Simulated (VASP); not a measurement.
# YAu (P4/mmm) in VASP: single point with PBEsol

Aim: the single point of YAu with PBEsol.

Everything below comes from runs of VASP 6.6.1. Logs are shortened: lines on timing, memory, paths and dates and some standing lists are left out, and cuts for length are marked.

## Step 1: The cell of the first run

Symmetry: P4/mmm, No. 123, tetragonal system. Conventional cell: a = 3.479 Å, b = 3.479 Å, c = 3.592 Å, α = 90.00°, β = 90.00°, γ = 90.00°. Within 4.0 Å of Y (site symmetry 4/mmm) lie 8 Au at 3.05 Å and 6 Y at 3.48 to 3.59 Å. Within 4.0 Å of Au (site symmetry 4/mmm) lie 8 Y at 3.05 Å and 6 Au at 3.48 to 3.59 Å.

## Step 2: Single point, PBEsol (biaxial strain in the a-b plane: -2.0 %)

INCAR

```
SYSTEM = YAu
PREC = Accurate
ENCUT = 500
EDIFF = 1E-6
ISMEAR = 0
SIGMA = 0.1
LREAL = .False.
LASPH = .True.
NELM = 120
ALGO = Normal
ISIF = 2
LWAVE = .False.
LCHARG = .False.
GGA = PS
NBANDS = 22
GGA_COMPAT = .False.
```

KPOINTS

```
regular mesh
0
Gamma
  12 12 12
  0 0 0
```

POSCAR

```
YAu
1.0
    3.4787038186      0.0000000000      0.0000000000
    0.0000000000      3.4787038186      0.0000000000
    0.0000000000      0.0000000000      3.5922941473
Y Au
1 1
Direct
    0.5000000000      0.5000000000      0.5000000000
    0.0000000000      0.0000000000      0.0000000000
```

Potentials or basis: VASP PAW PBE potentials, release 64 (Y_sv, Au_sv_GW).

On the command line:

```
$ cat potpaw_PBE.64/Y_sv/POTCAR potpaw_PBE.64/Au_sv_GW/POTCAR > POTCAR
$ mpirun -np 1 vasp_std > vasp.out
```

OUTCAR:

```text
SYSTEM = YAu
   PREC = Accurate
   ENCUT = 500
   EDIFF = 1E-6
   ISMEAR = 0
   LREAL = .False.
   LASPH = .True.
   NELM = 120
   ISIF = 2
   GGA = PS

 ion  position               nearest neighbor table
   1  0.500  0.500  0.500-   2 3.05   2 3.05   2 3.05   2 3.05   2 3.05   2 3.05   2 3.05   2 3.05

   2  0.000  0.000  0.000-   1 3.05   1 3.05   1 3.05   1 3.05   1 3.05   1 3.05   1 3.05   1 3.05

  LATTYP: Found a simple tetragonal cell.
 ALAT       =     3.4787038186
 C/A-ratio  =     1.0326530612

  Lattice vectors:

 A1 = (   3.4787038186,   0.0000000000,   0.0000000000)
 A2 = (   0.0000000000,   3.4787038186,   0.0000000000)
 A3 = (   0.0000000000,   0.0000000000,   3.5922941473)

Analysis of symmetry for initial positions (statically):
=====================================================================
 Subroutine PRICEL returns:
 Original cell was already a primitive cell.

 Routine SETGRP: Setting up the symmetry group for a
 simple tetragonal supercell.

 Subroutine GETGRP returns: Found 16 space group operations
 (whereof 16 operations were pure point group operations)
 out of a pool of 16 trial point group operations.

The static configuration has the point symmetry D_4h.

Analysis of symmetry for dynamics (positions and initial velocities):
=====================================================================
 Subroutine PRICEL returns:
 Original cell was already a primitive cell.

 Routine SETGRP: Setting up the symmetry group for a
 simple tetragonal supercell.

 Subroutine GETGRP returns: Found 16 space group operations
 (whereof 16 operations were pure point group operations)
 out of a pool of 16 trial point group operations.

The dynamic configuration has the point symmetry D_4h.

 Subroutine INISYM returns: Found 16 space group operations
 (whereof 16 operations are pure point group operations),
 and found     1 'primitive' translations

----------------------------------------------------------------------------------------

                                     Primitive cell

  volume of cell :      43.4717

  direct lattice vectors                    reciprocal lattice vectors
     3.478703819  0.000000000  0.000000000     0.287463392  0.000000000  0.000000000
     0.000000000  3.478703819  0.000000000     0.000000000  0.287463392  0.000000000
     0.000000000  0.000000000  3.592294147     0.000000000  0.000000000  0.278373641

  length of vectors
     3.478703819  3.478703819  3.592294147     0.287463392  0.287463392  0.278373641

  position of ions in fractional coordinates (direct lattice)
     0.500000000  0.500000000  0.500000000
     0.000000000  0.000000000  0.000000000

  ion indices of the primitive-cell ions
   primitive index   ion index
                 1           1
                 2           2

----------------------------------------------------------------------------------------

 KPOINTS: regular mesh

Automatic generation of k-mesh.
 Grid dimensions read from file:
 generate k-points for:   12   12   12

 Generating k-lattice:

  Cartesian coordinates                     Fractional coordinates (reciprocal lattice)
     0.023955283  0.000000000  0.000000000     0.083333333  0.000000000  0.000000000
     0.000000000  0.023955283  0.000000000     0.000000000  0.083333333  0.000000000
     0.000000000  0.000000000  0.023197803     0.000000000  0.000000000  0.083333333

  Length of vectors
     0.023955283  0.023955283  0.023197803

  Shift w.r.t. Gamma in fractional coordinates (k-lattice)
     0.000000000  0.000000000  0.000000000

 Subroutine IBZKPT returns following result:
 ===========================================

 Found    196 irreducible k-points:

 Following reciprocal coordinates:
            Coordinates               Weight
  0.000000  0.000000  0.000000      1.000000
  0.083333  0.000000  0.000000      4.000000
  0.166667  0.000000  0.000000      4.000000
  0.250000  0.000000  0.000000      4.000000
  0.333333  0.000000  0.000000      4.000000
  0.416667  0.000000  0.000000      4.000000
[... 16 lines left out ...]
  0.333333  0.333333  0.000000      4.000000
  0.416667  0.333333  0.000000      8.000000
 [... further k-points ...]
   k-points           NKPTS =    196   k-points in BZ     NKDIM =    196   number of bands    NBANDS=     22
   number of dos      NEDOS =    301   number of ions     NIONS =      2
   total plane-waves  NPLWV =  21952
   dimension x,y,z NGX =    28 NGY =   28 NGZ =   28
   dimension x,y,z NGXF=    56 NGYF=   56 NGZF=   56
   ions per type =               1   1
   NGX,Y,Z   is equivalent  to a cutoff of  13.38, 13.38, 12.96 a.u.
   NGXF,Y,Z  is equivalent  to a cutoff of  26.76, 26.76, 25.92 a.u.
 SYSTEM =  YAu
   PREC   = accura    normal or accurate (medium, high low for compatibility)
   ISTART =      0    job   : 0-new  1-cont  2-samecut
   ICHARG =      2    charge: 1-file 2-atom 10-const
   ISPIN  =      1    spin polarized calculation?
   LNONCOLLINEAR =      F non collinear calculations
   LSORBIT =      F    spin-orbit coupling
   LASPH  =      T    aspherical Exc in radial PAW
   ENCUT  =  500.0 eV  36.75 Ry    6.06 a.u.   6.34  6.34  6.55*2*pi/ulx,y,z
   NELM   =    120;   NELMIN=  2; NELMDL= -5     # of ELM steps
   EDIFF  = 0.1E-05   stopping-criterion for ELM
   LREAL  =      F    real-space projection
   EDIFFG = 0.1E-04   stopping-criterion for IOM
   NSW    =      0    number of steps for IOM
   IBRION =     -1    ionic relax: 0-MD 1-quasi-New 2-CG
   NFREE  =      0    steps in history (QN), initial steepest desc. (CG)
   ISIF   =      2    stress and relaxation
   ISYM   =      2    0-nonsym 1-usesym 2-fastsym
   POTIM  = 0.5000    time-step for ionic-motion
   TEBEG  =    0.0;   TEEND  =   0.0 temperature during run
   PSTRESS=    0.0 pullay stress
   NELECT =      30.0000    total number of electrons
   NUPDOWN=      -1.0000    fix difference up-down
   EMIN   =  10.00;   EMAX   =-10.00  energy-range for DOS
   EFERMI =   0.00;   METHOD = LEGACY
   ISMEAR =     0;   SIGMA  =   0.10  broadening in eV -4-tet -1-fermi 0-gaus
   EFERMI_NEDOS =   21; number of points for ismear=-14 and -15
   IALGO  =     38    algorithm
   IMIX   =      4    mixing-type and parameters
     AMIX     =   0.40;   BMIX     =  1.00
     AMIX_MAG =   1.60;   BMIX_MAG =  1.00
  volume/ion in A,a.u.               =      21.74       146.68
  Fermi-wavevector in a.u.,A,eV,Ry     =   1.446704  2.733874 28.476343  2.092952
  Thomas-Fermi vector in A             =   2.564742
   LORBIT       =      0    0 simple, 1 ext, 2 COOP (PROOUT), +10 PAW based schemes
   GGA     = PS    functional components
   LHFCALC =     F    Hartree Fock is set to
   AEXX    =    0.0000 exact exchange contribution
   IVDW    =     0    specifies the selected vdW correction
   LEPSILON=     F    determine dielectric tensor
   LRPA    =     F    only Hartree local field effects (RPA)
 non-spin polarized calculation
 Gauss-broadening in eV      SIGMA  =   0.10
  energy-cutoff  :      500.00
  volume of cell :       43.47
 maximum number of plane-waves:      1136
 NGX is ok and might be reduce to    28
   NGX = 13   NGY = 13   NGZ = 13

 number of electron      30.0000002 magnetization

 Free energy of the ion-electron system (eV)
  ---------------------------------------------------
  ext. energy  EPLUGINS =         0.00000000
  ---------------------------------------------------
  free energy    TOTEN  =       -11.87502406 eV

  energy without entropy =      -11.87005796  energy(sigma->0) =      -11.87254101

 E-fermi :   6.3036     XC(G=0): -11.6459

 val. band max:        6.3024294210   @ k =   0.3333   0.3333   0.2500
 cond. band min:       6.3087425263   @ k =   0.3333   0.2500   0.2500
 fundamental gap:      0.0063131052
 Fermi energy:         6.3036075829

 k-point     1 :       0.0000    0.0000    0.0000
  band No.  band energies     occupation
      1    -100.2167      2.00000
      2     -51.4566      2.00000
      3     -51.4378      2.00000
      4     -51.4378      2.00000
      5     -36.5273      2.00000
      6     -16.4203      2.00000
[... 14 lines left out ...]
     21      12.4031      0.00000
     22      12.4031      0.00000

 k-point     2 :       0.0833    0.0000    0.0000
  band No.  band energies     occupation
      1    -100.2167      2.00000
      2     -51.4566      2.00000
      3     -51.4389      2.00000
      4     -51.4377      2.00000
      5     -36.5249      2.00000
      6     -16.4183      2.00000
[... 14 lines left out ...]
     21      12.5794      0.00000
     22      13.1126      0.00000

 k-point     3 :       0.1667    0.0000    0.0000
  band No.  band energies     occupation
      1    -100.2167      2.00000
      2     -51.4565      2.00000
      3     -51.4409      2.00000
      4     -51.4377      2.00000
      5     -36.5184      2.00000
      6     -16.4940      2.00000
[... 14 lines left out ...]
     21      13.8382      0.00000
     22      14.3152      0.00000

 k-point     4 :       0.2500    0.0000    0.0000
  band No.  band energies     occupation
      1    -100.2167      2.00000
      2     -51.4565      2.00000
      3     -51.4437      2.00000
      4     -51.4379      2.00000
      5     -36.5095      2.00000
      6     -16.6106      2.00000
[... 14 lines left out ...]
     21      15.1800      0.00000
     22      15.6449      0.00000

 k-point     5 :       0.3333    0.0000    0.0000
  band No.  band energies     occupation
      1    -100.2167      2.00000
      2     -51.4562      2.00000
      3     -51.4462      2.00000
      4     -51.4379      2.00000
      5     -36.5005      2.00000
      6     -16.7243      2.00000
[... 417 lines left out ...]
 k-point    22 :       0.5000    0.2500    0.0000
  band No.  band energies     occupation
      1    -100.2165      2.00000
      2     -51.4556      2.00000
      3     -51.4484      2.00000
      4     -51.4425      2.00000
      5     -36.4762      2.00000
      6     -16.7903      2.00000
[... 14 lines left out ...]
     21      15.0059      0.00000
     22      15.6429      0.00000

 k-point    23 :       0.3333    0.3333    0.0000
  band No.  band energies     occupation
      1    -100.2166      2.00000
      2     -51.4557      2.00000
      3     -51.4458      2.00000
      4     -51.4452      2.00000
      5     -36.4766      2.00000
      6     -16.6785      2.00000
[... 14 lines left out ...]
     21      13.6246      0.00000
     22      16.2210      0.00000

 k-point    24 :       0.4167    0.3333    0.0000
  band No.  band energies     occupation
      1    -100.2165      2.00000
      2     -51.4555      2.00000
      3     -51.4475      2.00000
      4     -51.4452      2.00000
      5     -36.4707      2.00000
      6     -16.7413      2.00000
[... 14 lines left out ...]
     21      13.9388      0.00000
     22      15.4634      0.00000

 [... further k-points ...]

------------------------ aborting loop because EDIFF is reached ----------------------------------------

  FORCE on cell =-STRESS in cart. coord.  units (eV):
  Direction    XX          YY          ZZ          XY          YZ          ZX
  --------------------------------------------------------------------------------------
  -------------------------------------------------------------------------------------
  Total        0.7841455      0.7841455      0.0732538      0.0000000      0.0000000      0.0000000
  in kB       28.9001724     28.9001724      2.6998152      0.0000000      0.0000000      0.0000000
  external PRESSURE =      20.1667200 kB  Pullay stress =       0.0000000 kB

 VOLUME and BASIS-vectors are now :
 -----------------------------------------------------------------------------
  energy-cutoff  :      500.00
  volume of cell :       43.47
      direct lattice vectors                 reciprocal lattice vectors
     3.478703819  0.000000000  0.000000000     0.287463392  0.000000000  0.000000000
     0.000000000  3.478703819  0.000000000     0.000000000  0.287463392  0.000000000
     0.000000000  0.000000000  3.592294147     0.000000000  0.000000000  0.278373641

 POSITION                                       TOTAL-FORCE (eV/Angst)
 -----------------------------------------------------------------------------------
      1.73935      1.73935      1.79615         0.000000      0.000000      0.000000
      0.00000      0.00000      0.00000         0.000000      0.000000      0.000000
 -----------------------------------------------------------------------------------
    total drift:                               -0.000000      0.000000      0.000000

  FREE ENERGIE OF THE ION-ELECTRON SYSTEM (eV)
  ---------------------------------------------------
  free  energy   TOTEN  =       -11.8750240603 eV

  energy  without entropy=      -11.8700579608  energy(sigma->0) =      -11.87254101
```

Wall time 2.5 min (1 thread of Intel Xeon Platinum 8375C at 2.90GHz (Ice Lake), shared host); peak memory 0.34 GiB.

Results:

```
Free energy            : -11.8750 eV
Pressure               : 2.0 GPa
Band gap on the k mesh : zero (bands 15 and 16 overlap by 2.70 eV)
```

Caveat: the cell differs from its parent crystal (biaxial strain in the a-b plane: -2.0 %); the PAW data sets were made with another functional, which shifts forces and pressure a little; spin-orbit coupling is left out, which moves the levels of the heavy elements.
